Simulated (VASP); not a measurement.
A run of VASP 6.6.1 is set up as follows.

The input INCAR:

```
ALGO = Fast ; EDIFF = 1E-6
ENCUT = 520 ; GGA = PS
ISIF = 2 ; ISMEAR = 0
LASPH = True ; LCHARG = False
LREAL = False ; LWAVE = False
NBANDS = 26 ; NELM = 100
PREC = Accurate ; SIGMA = 0.1
```

Contents of KPOINTS:

```
k-points
0
Gamma
  12 12 8
```

Contents of POSCAR:

```
SrGaPb
1.0
    4.3150655529      0.0000000000      0.0000000000
   -2.1575327765      3.7369563879      0.0000000000
    0.0000000000      0.0000000000      5.0383819007
Sr Ga Pb
1 1 1
Direct
    0.0000000000      0.0000000000      0.0000000000
    0.3333333300      0.6666666700      0.5000000000
    0.6666666700      0.3333333300      0.5000000000
```

Potentials or basis: VASP PAW PBE potentials, release 64 (Sr_sv, Ga_d, Pb_d).

Run with:

```bash
$ cat potpaw_PBE.64/Sr_sv/POTCAR potpaw_PBE.64/Ga_d/POTCAR potpaw_PBE.64/Pb_d/POTCAR > POTCAR
$ mpirun -np 1 vasp_std > vasp.out
```

Q: Predict the band gap on the k mesh.

A: None (metal or under the smearing width).

Q: What does it give for the pressure?

A: 7.2 GPa.

Stress tensor (GPa, compression positive):
```
11.74  0.00  0.00
 0.00 11.74  0.00
 0.00  0.00 -1.97
```

Caveat: the PAW data sets were made with another functional, which shifts forces and pressure a little. The run has no spin-orbit coupling, so splittings on Pb are missing.

Timing: the PBEsol single point behind this (3 atoms in its input) needed 4.8 min of wall time on one MPI rank of Intel Xeon Platinum 8488C (Sapphire Rapids). The host was shared with other jobs.
